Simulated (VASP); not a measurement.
# SnAs (Fm-3m) in VASP: a series of runs

Runs on SnAs. Level: PBEsol. Tasks: single point.

Everything below comes from runs of VASP 6.6.1. Logs are shortened: lines on timing, memory, paths and dates and some standing lists are left out, and cuts for length are marked.

### 1 The cell of the first run

It takes space group Fm-3m (No. 225, cubic). The conventional cell has a = 5.596 Å, b = 5.596 Å, c = 5.596 Å, α = 90.00°, β = 90.00°, γ = 90.00°. Sn (site symmetry m-3m) has 6 As at 2.80 Å within 3.7 Å. Within 3.7 Å of As (site symmetry m-3m) lie 6 Sn at 2.80 Å.

### 2 Single point, PBEsol (21.91 Å³/atom)

INCAR reads:

```
SYSTEM = SnAs
  PREC = Accurate
  ENCUT = 520
  EDIFF = 1E-6
  ISMEAR = 0
  SIGMA = 0.1
  LREAL = .FALSE.
  LASPH = .TRUE.
  NELM = 60
  ALGO = Normal
  ISIF = 2
  LWAVE = .FALSE.
  LCHARG = .FALSE.
  GGA = PS
  NBANDS = 16
```

KPOINTS reads:

```
regular mesh
0
G
  12 12 12
  0 0 0
```

POSCAR reads:

```
SnAs
1.0
    0.0000000000      2.7981759396      2.7981759396
    2.7981759396      0.0000000000      2.7981759396
    2.7981759396      2.7981759396      0.0000000000
Sn As
1 1
Direct
    0.0000000000      0.0000000000      0.0000000000
    0.5000000000      0.5000000000      0.5000000000
```

Potentials or basis: VASP PAW PBE potentials, release 64 (Sn_d, As).

On the command line:

```console
$ cat potpaw_PBE.64/Sn_d/POTCAR potpaw_PBE.64/As/POTCAR > POTCAR
$ mpirun -np 1 vasp_std > vasp.out
```

OUTCAR:

```text
SYSTEM = SnAs
   PREC = Accurate
   ENCUT = 520
   EDIFF = 1E-6
   ISMEAR = 0
   LREAL = .FALSE.
   LASPH = .TRUE.
   NELM = 60
   ISIF = 2
   GGA = PS

 ion  position               nearest neighbor table
   1  0.000  0.000  0.000-   2 2.80   2 2.80   2 2.80   2 2.80   2 2.80   2 2.80
   2  0.500  0.500  0.500-   1 2.80   1 2.80   1 2.80   1 2.80   1 2.80   1 2.80

  LATTYP: Found a face centered cubic cell.
 ALAT       =     5.5963518792

  Lattice vectors:

 A1 = (   0.0000000000,   2.7981759396,   2.7981759396)
 A2 = (   2.7981759396,   0.0000000000,   2.7981759396)
 A3 = (   2.7981759396,   2.7981759396,   0.0000000000)

Analysis of symmetry for initial positions (statically):
=====================================================================
 Subroutine PRICEL returns:
 Original cell was already a primitive cell.

 Routine SETGRP: Setting up the symmetry group for a
 face centered cubic supercell.

 Subroutine GETGRP returns: Found 48 space group operations
 (whereof 48 operations were pure point group operations)
 out of a pool of 48 trial point group operations.

The static configuration has the point symmetry O_h .

Analysis of symmetry for dynamics (positions and initial velocities):
=====================================================================
 Subroutine PRICEL returns:
 Original cell was already a primitive cell.

 Routine SETGRP: Setting up the symmetry group for a
 face centered cubic supercell.

 Subroutine GETGRP returns: Found 48 space group operations
 (whereof 48 operations were pure point group operations)
 out of a pool of 48 trial point group operations.

The dynamic configuration has the point symmetry O_h .

 Subroutine INISYM returns: Found 48 space group operations
 (whereof 48 operations are pure point group operations),
 and found     1 'primitive' translations

----------------------------------------------------------------------------------------

                                     Primitive cell

  volume of cell :      43.8183

  direct lattice vectors                    reciprocal lattice vectors
     0.000000000  2.798175940  2.798175940    -0.178687835  0.178687835  0.178687835
     2.798175940  0.000000000  2.798175940     0.178687835 -0.178687835  0.178687835
     2.798175940  2.798175940  0.000000000     0.178687835  0.178687835 -0.178687835

  length of vectors
     3.957218364  3.957218364  3.957218364     0.309496409  0.309496409  0.309496409

  position of ions in fractional coordinates (direct lattice)
     0.000000000  0.000000000  0.000000000
     0.500000000  0.500000000  0.500000000

  ion indices of the primitive-cell ions
   primitive index   ion index
                 1           1
                 2           2

[... 76 lines left out ...]
   NFREE  =      0    steps in history (QN), initial steepest desc. (CG)
   ISIF   =      2    stress and relaxation
   ISYM   =      2    0-nonsym 1-usesym 2-fastsym
   POTIM  = 0.5000    time-step for ionic-motion
   TEBEG  =    0.0;   TEEND  =   0.0 temperature during run
   PSTRESS=    0.0 pullay stress
   NELECT =      19.0000    total number of electrons
   NUPDOWN=      -1.0000    fix difference up-down
   EMIN   =  10.00;   EMAX   =-10.00  energy-range for DOS
   EFERMI =   0.00;   METHOD = LEGACY
   ISMEAR =     0;   SIGMA  =   0.10  broadening in eV -4-tet -1-fermi 0-gaus
   EFERMI_NEDOS =   21; number of points for ismear=-14 and -15
   IALGO  =     38    algorithm
   IMIX   =      4    mixing-type and parameters
     AMIX     =   0.40;   BMIX     =  1.00
     AMIX_MAG =   1.60;   BMIX_MAG =  1.00
  volume/ion in A,a.u.               =      21.91       147.85
  Fermi-wavevector in a.u.,A,eV,Ry     =   1.239104  2.341567 20.890088  1.535378
  Thomas-Fermi vector in A             =   2.373601
   LORBIT       =      0    0 simple, 1 ext, 2 COOP (PROOUT), +10 PAW based schemes
   GGA     = PS    functional components
   LHFCALC =     F    Hartree Fock is set to
   AEXX    =    0.0000 exact exchange contribution
   IVDW    =     0    specifies the selected vdW correction
   LEPSILON=     F    determine dielectric tensor
   LRPA    =     F    only Hartree local field effects (RPA)
 non-spin polarized calculation
 Gauss-broadening in eV      SIGMA  =   0.10
  energy-cutoff  :      520.00
  volume of cell :       43.82
 maximum number of plane-waves:      1243
 NGX is ok and might be reduce to    30
   NGX = 15   NGY = 15   NGZ = 15

 number of electron      19.0000010 magnetization

 Free energy of the ion-electron system (eV)
  ---------------------------------------------------
  ext. energy  EPLUGINS =         0.00000000
  ---------------------------------------------------
  free energy    TOTEN  =        -9.50612911 eV

  energy without entropy =       -9.50420194  energy(sigma->0) =       -9.50516553

 E-fermi :   7.8324     XC(G=0): -10.7739

 val. band max:        7.7843325155   @ k =  -0.4167   0.2500   0.0833
 cond. band min:       7.8632683763   @ k =   0.0833   0.0833   0.0000
 fundamental gap:      0.0789358608
 Fermi energy:         7.8324239531

 k-point     1 :       0.0000    0.0000    0.0000
  band No.  band energies     occupation
      1     -13.7657      2.00000
      2     -13.7657      2.00000
      3     -13.7508      2.00000
      4     -13.7508      2.00000
      5     -13.7508      2.00000
      6      -5.9933      2.00000
[... 433 lines left out ...]
      3     -13.7428      2.00000
      4     -13.7266      2.00000
      5     -13.7208      2.00000
      6      -3.4713      2.00000
[... 8 lines left out ...]
     15      17.4089      0.00000
     16      17.5942      0.00000

 [... further k-points ...]

------------------------ aborting loop because EDIFF is reached ----------------------------------------

  FORCE on cell =-STRESS in cart. coord.  units (eV):
  Direction    XX          YY          ZZ          XY          YZ          ZX
  --------------------------------------------------------------------------------------
  -------------------------------------------------------------------------------------
  Total        1.4617212      1.4617212      1.4617212      0.0000000      0.0000000     -0.0000000
  in kB       53.4465990     53.4465990     53.4465990      0.0000000      0.0000000     -0.0000000
  external PRESSURE =      53.4465990 kB  Pullay stress =       0.0000000 kB

 VOLUME and BASIS-vectors are now :
 -----------------------------------------------------------------------------
  energy-cutoff  :      520.00
  volume of cell :       43.82
      direct lattice vectors                 reciprocal lattice vectors
     0.000000000  2.798175940  2.798175940    -0.178687835  0.178687835  0.178687835
     2.798175940  0.000000000  2.798175940     0.178687835 -0.178687835  0.178687835
     2.798175940  2.798175940  0.000000000     0.178687835  0.178687835 -0.178687835

 POSITION                                       TOTAL-FORCE (eV/Angst)
 -----------------------------------------------------------------------------------
      0.00000      0.00000      0.00000        -0.000000     -0.000000      0.000000
      2.79818      2.79818      2.79818         0.000000      0.000000      0.000000
 -----------------------------------------------------------------------------------
    total drift:                               -0.000000      0.000000      0.000000

  FREE ENERGIE OF THE ION-ELECTRON SYSTEM (eV)
  ---------------------------------------------------
  free  energy   TOTEN  =        -9.5061291144 eV

  energy  without entropy=       -9.5042019408  energy(sigma->0) =       -9.50516553
```

It took 44 s on 1 thread of AMD EPYC 7R13 (Zen 3), shared host; peak memory 0.17 GiB.

Results:

| Quantity | Value |
| --- | --- |
| Free energy | -9.5061 eV |
| Pressure | 5.3 GPa |
| Band gap on the k mesh | zero (an odd number of electrons rules out a gap without spin polarisation) |

Caveat: the cell stands under pressure; the PAW data sets were made with another functional, which shifts forces and pressure a little; spin-orbit coupling is left out, which moves the levels of the heavy elements.

### 3 Single point, PBEsol (22.61 Å³/atom)

This run uses another cell than the first one, of 22.61 Å³/atom.

INCAR reads:

```
SYSTEM = SnAs
PREC = Accurate
ENCUT = 520
EDIFF = 1E-6
ISMEAR = 0
SIGMA = 0.1
LREAL = .FALSE.
LASPH = .TRUE.
NELM = 100
ALGO = Normal
ISIF = 2
LWAVE = .FALSE.
LCHARG = .FALSE.
GGA = PS
NBANDS = 16
```

KPOINTS reads:

```
Automatic mesh
0
G
  12 12 12
  0 0 0
```

POSCAR reads:

```
SnAs
1.0
    0.0000000000      2.8276325878      2.8276325878
    2.8276325878      0.0000000000      2.8276325878
    2.8276325878      2.8276325878      0.0000000000
Sn As
1 1
Direct
    0.0000000000      0.0000000000      0.0000000000
    0.5000000000      0.5000000000      0.5000000000
```

Potentials or basis: VASP PAW PBE potentials, release 64 (Sn_d, As).

On the command line:

```console
$ cat potpaw_PBE.64/Sn_d/POTCAR potpaw_PBE.64/As/POTCAR > POTCAR
$ mpirun -np 1 vasp_std > vasp.out
```

OUTCAR:

```text
SYSTEM = SnAs
   PREC = Accurate
   ENCUT = 520
   EDIFF = 1E-6
   ISMEAR = 0
   LREAL = .FALSE.
   LASPH = .TRUE.
   NELM = 100
   ISIF = 2
   GGA = PS

 ion  position               nearest neighbor table
   1  0.000  0.000  0.000-   2 2.83   2 2.83   2 2.83   2 2.83   2 2.83   2 2.83
   2  0.500  0.500  0.500-   1 2.83   1 2.83   1 2.83   1 2.83   1 2.83   1 2.83

  LATTYP: Found a face centered cubic cell.
 ALAT       =     5.6552651756

  Lattice vectors:

 A1 = (   0.0000000000,   2.8276325878,   2.8276325878)
 A2 = (   2.8276325878,   0.0000000000,   2.8276325878)
 A3 = (   2.8276325878,   2.8276325878,   0.0000000000)

Analysis of symmetry for initial positions (statically):
=====================================================================
 Subroutine PRICEL returns:
 Original cell was already a primitive cell.

 Routine SETGRP: Setting up the symmetry group for a
 face centered cubic supercell.

 Subroutine GETGRP returns: Found 48 space group operations
 (whereof 48 operations were pure point group operations)
 out of a pool of 48 trial point group operations.

The static configuration has the point symmetry O_h .

Analysis of symmetry for dynamics (positions and initial velocities):
=====================================================================
[... 164 lines left out ...]
 Fermi energy:         7.4119062588

 k-point     1 :       0.0000    0.0000    0.0000
  band No.  band energies     occupation
      1     -14.1322      2.00000
      2     -14.1322      2.00000
      3     -14.1192      2.00000
      4     -14.1192      2.00000
      5     -14.1192      2.00000
      6      -6.1257      2.00000
[... 433 lines left out ...]
      3     -14.1117      2.00000
      4     -14.0976      2.00000
      5     -14.0926      2.00000
      6      -3.7227      2.00000
[... 8 lines left out ...]
     15      16.8753      0.00000
     16      17.1349      0.00000

 [... further k-points ...]

------------------------ aborting loop because EDIFF is reached ----------------------------------------

  FORCE on cell =-STRESS in cart. coord.  units (eV):
  Direction    XX          YY          ZZ          XY          YZ          ZX
  --------------------------------------------------------------------------------------
  -------------------------------------------------------------------------------------
  Total        0.6970849      0.6970849      0.6970849      0.0000000      0.0000000     -0.0000000
  in kB       24.7000202     24.7000202     24.7000202      0.0000000      0.0000000     -0.0000000
  external PRESSURE =      24.7000202 kB  Pullay stress =       0.0000000 kB

 VOLUME and BASIS-vectors are now :
 -----------------------------------------------------------------------------
  energy-cutoff  :      520.00
  volume of cell :       45.22
      direct lattice vectors                 reciprocal lattice vectors
     0.000000000  2.827632588  2.827632588    -0.176826368  0.176826368  0.176826368
     2.827632588  0.000000000  2.827632588     0.176826368 -0.176826368  0.176826368
     2.827632588  2.827632588  0.000000000     0.176826368  0.176826368 -0.176826368

 POSITION                                       TOTAL-FORCE (eV/Angst)
 -----------------------------------------------------------------------------------
      0.00000      0.00000      0.00000         0.000000      0.000000     -0.000000
      2.82763      2.82763      2.82763         0.000000      0.000000      0.000000
 -----------------------------------------------------------------------------------
    total drift:                               -0.000000      0.000000      0.000000

  FREE ENERGIE OF THE ION-ELECTRON SYSTEM (eV)
  ---------------------------------------------------
  free  energy   TOTEN  =        -9.5404303317 eV

  energy  without entropy=       -9.5385185806  energy(sigma->0) =       -9.53947446
```

OSZICAR:

```text
N       E                     dE             d eps       ncg     rms          rms(c)
DAV:   1     0.113798194368E+03    0.11380E+03   -0.91274E+03  2336   0.150E+03
DAV:   2    -0.717594573894E+00   -0.11452E+03   -0.11106E+03  2528   0.361E+02
DAV:   3    -0.945825064352E+01   -0.87407E+01   -0.86889E+01  2944   0.826E+01
DAV:   4    -0.964985954308E+01   -0.19161E+00   -0.19158E+00  2704   0.132E+01
DAV:   5    -0.965630753063E+01   -0.64480E-02   -0.64479E-02  3304   0.226E+00    0.290E+00
DAV:   6    -0.955205889360E+01    0.10425E+00   -0.18292E-01  3472   0.463E+00    0.171E+00
DAV:   7    -0.954156326406E+01    0.10496E-01   -0.47286E-02  3136   0.176E+00    0.548E-01
DAV:   8    -0.954043702329E+01    0.11262E-02   -0.42527E-03  2952   0.713E-01    0.637E-02
DAV:   9    -0.954043378676E+01    0.32365E-05   -0.30855E-04  3160   0.206E-01    0.592E-02
DAV:  10    -0.954043286553E+01    0.92124E-06   -0.24828E-05  2824   0.353E-02    0.310E-02
DAV:  11    -0.954043036704E+01    0.24985E-05   -0.91175E-06  3432   0.303E-02    0.307E-03
DAV:  12    -0.954043033174E+01    0.35303E-07   -0.82767E-07  1640   0.891E-03
   1 F= -.95404303E+01 E0= -.95394745E+01  d E =-.191175E-02
```

Wall time 45 s (1 thread of AMD EPYC 7R13 (Zen 3), shared host); peak memory 0.17 GiB.

What came out:

- Free energy: -9.5404 eV
- Pressure: 2.5 GPa
- Band gap on the k mesh: zero (an odd number of electrons rules out a gap without spin polarisation)

Caveat: the PAW data sets were made with another functional, which shifts forces and pressure a little; spin-orbit coupling is left out, which moves the levels of the heavy elements.

### 4 Single point, PBEsol

This run uses another cell than the first one, of 22.92 Å³/atom.

INCAR reads:

```
  ALGO = Normal
  EDIFF = 1E-7
  ENCUT = 520
  GGA = PS
  ISIF = 2
  ISMEAR = 0
  LASPH = T
  LCHARG = T
  LELF = T
  LREAL = F
  LVHAR = T
  LWAVE = F
  NBANDS = 16
  NELM = 60
  PREC = Accurate
  SIGMA = 0.1
```

KPOINTS reads:

```
k-points
0
Gamma
  12 12 12
```

POSCAR reads:

```
SnAs
1.0
    0.0000000000      2.8405000000      2.8405000000
    2.8405000000      0.0000000000      2.8405000000
    2.8405000000      2.8405000000      0.0000000000
Sn As
1 1
Direct
    0.0000000000      0.0000000000      0.0000000000
    0.5000000000      0.5000000000      0.5000000000
```

Potentials or basis: VASP PAW PBE potentials, release 64 (Sn_d, As).

On the command line:

```console
$ cat potpaw_PBE.64/Sn_d/POTCAR potpaw_PBE.64/As/POTCAR > POTCAR
$ mpirun -np 1 vasp_std > vasp.out
```

OUTCAR:

```text
EDIFF = 1E-7
   ENCUT = 520
   GGA = PS
   ISIF = 2
   ISMEAR = 0
   LASPH = T
   LREAL = F
   NELM = 60
   PREC = Accurate

 ion  position               nearest neighbor table
   1  0.000  0.000  0.000-   2 2.84   2 2.84   2 2.84   2 2.84   2 2.84   2 2.84
   2  0.500  0.500  0.500-   1 2.84   1 2.84   1 2.84   1 2.84   1 2.84   1 2.84

  LATTYP: Found a face centered cubic cell.
 ALAT       =     5.6810000000

  Lattice vectors:

[... 643 lines left out ...]

------------------------ aborting loop because EDIFF is reached ----------------------------------------

  FORCE on cell =-STRESS in cart. coord.  units (eV):
  Direction    XX          YY          ZZ          XY          YZ          ZX
  --------------------------------------------------------------------------------------
  -------------------------------------------------------------------------------------
  Total        0.3850416      0.3850416      0.3850416     -0.0000000      0.0000000      0.0000000
  in kB       13.4587228     13.4587228     13.4587228     -0.0000000      0.0000000      0.0000000
  external PRESSURE =      13.4587228 kB  Pullay stress =       0.0000000 kB

 VOLUME and BASIS-vectors are now :
 -----------------------------------------------------------------------------
  energy-cutoff  :      520.00
  volume of cell :       45.84
      direct lattice vectors                 reciprocal lattice vectors
     0.000000000  2.840500000  2.840500000    -0.176025348  0.176025348  0.176025348
     2.840500000  0.000000000  2.840500000     0.176025348 -0.176025348  0.176025348
     2.840500000  2.840500000  0.000000000     0.176025348  0.176025348 -0.176025348

 POSITION                                       TOTAL-FORCE (eV/Angst)
 -----------------------------------------------------------------------------------
      0.00000      0.00000      0.00000        -0.000000     -0.000000     -0.000000
      2.84050      2.84050      2.84050         0.000000      0.000000      0.000000
 -----------------------------------------------------------------------------------
    total drift:                               -0.000000      0.000000      0.000000

  FREE ENERGIE OF THE ION-ELECTRON SYSTEM (eV)
  ---------------------------------------------------
  free  energy   TOTEN  =        -9.5480257674 eV

  energy  without entropy=       -9.5461295639  energy(sigma->0) =       -9.54707767
```

Run time: 51 s. Hardware: 1 thread of AMD EPYC 7R13 (Zen 3), shared host; peak memory 0.17 GiB.

What came out:

```
Free energy            : -9.5480 eV
Pressure               : 1.3 GPa
Band gap on the k mesh : zero (an odd number of electrons rules out a gap without spin polarisation)
```

Caveat: the PAW data sets were made with another functional, which shifts forces and pressure a little; spin-orbit coupling is left out, which moves the levels of the heavy elements.

### 5 Summary

| cell | gap on the mesh (eV) | pressure (GPa) |
| --- | --- | --- |
| a = 3.957 Å, angles 60.0°, 2 atoms | none | 5.3 |
| a = 3.999 Å, angles 60.0°, 2 atoms | none | 2.5 |
| a = 4.017 Å, angles 60.0°, 2 atoms | none | 1.3 |

Alike in all rows: task single point; level PBEsol; potentials or basis VASP PAW PBE potentials, release 64 (Sn_d, As); no spin polarisation; k mesh 12 × 12 × 12; cutoff (eV) 520; smearing gaussian 0.1 eV.

Caveats: the PAW data sets were made with another functional, which shifts forces and pressure a little; spin-orbit coupling is left out, which moves the levels of the heavy elements; the cell stands under pressure (at least some runs).

Total energies depend on the potentials used, so only differences within one code and one set of settings carry meaning.
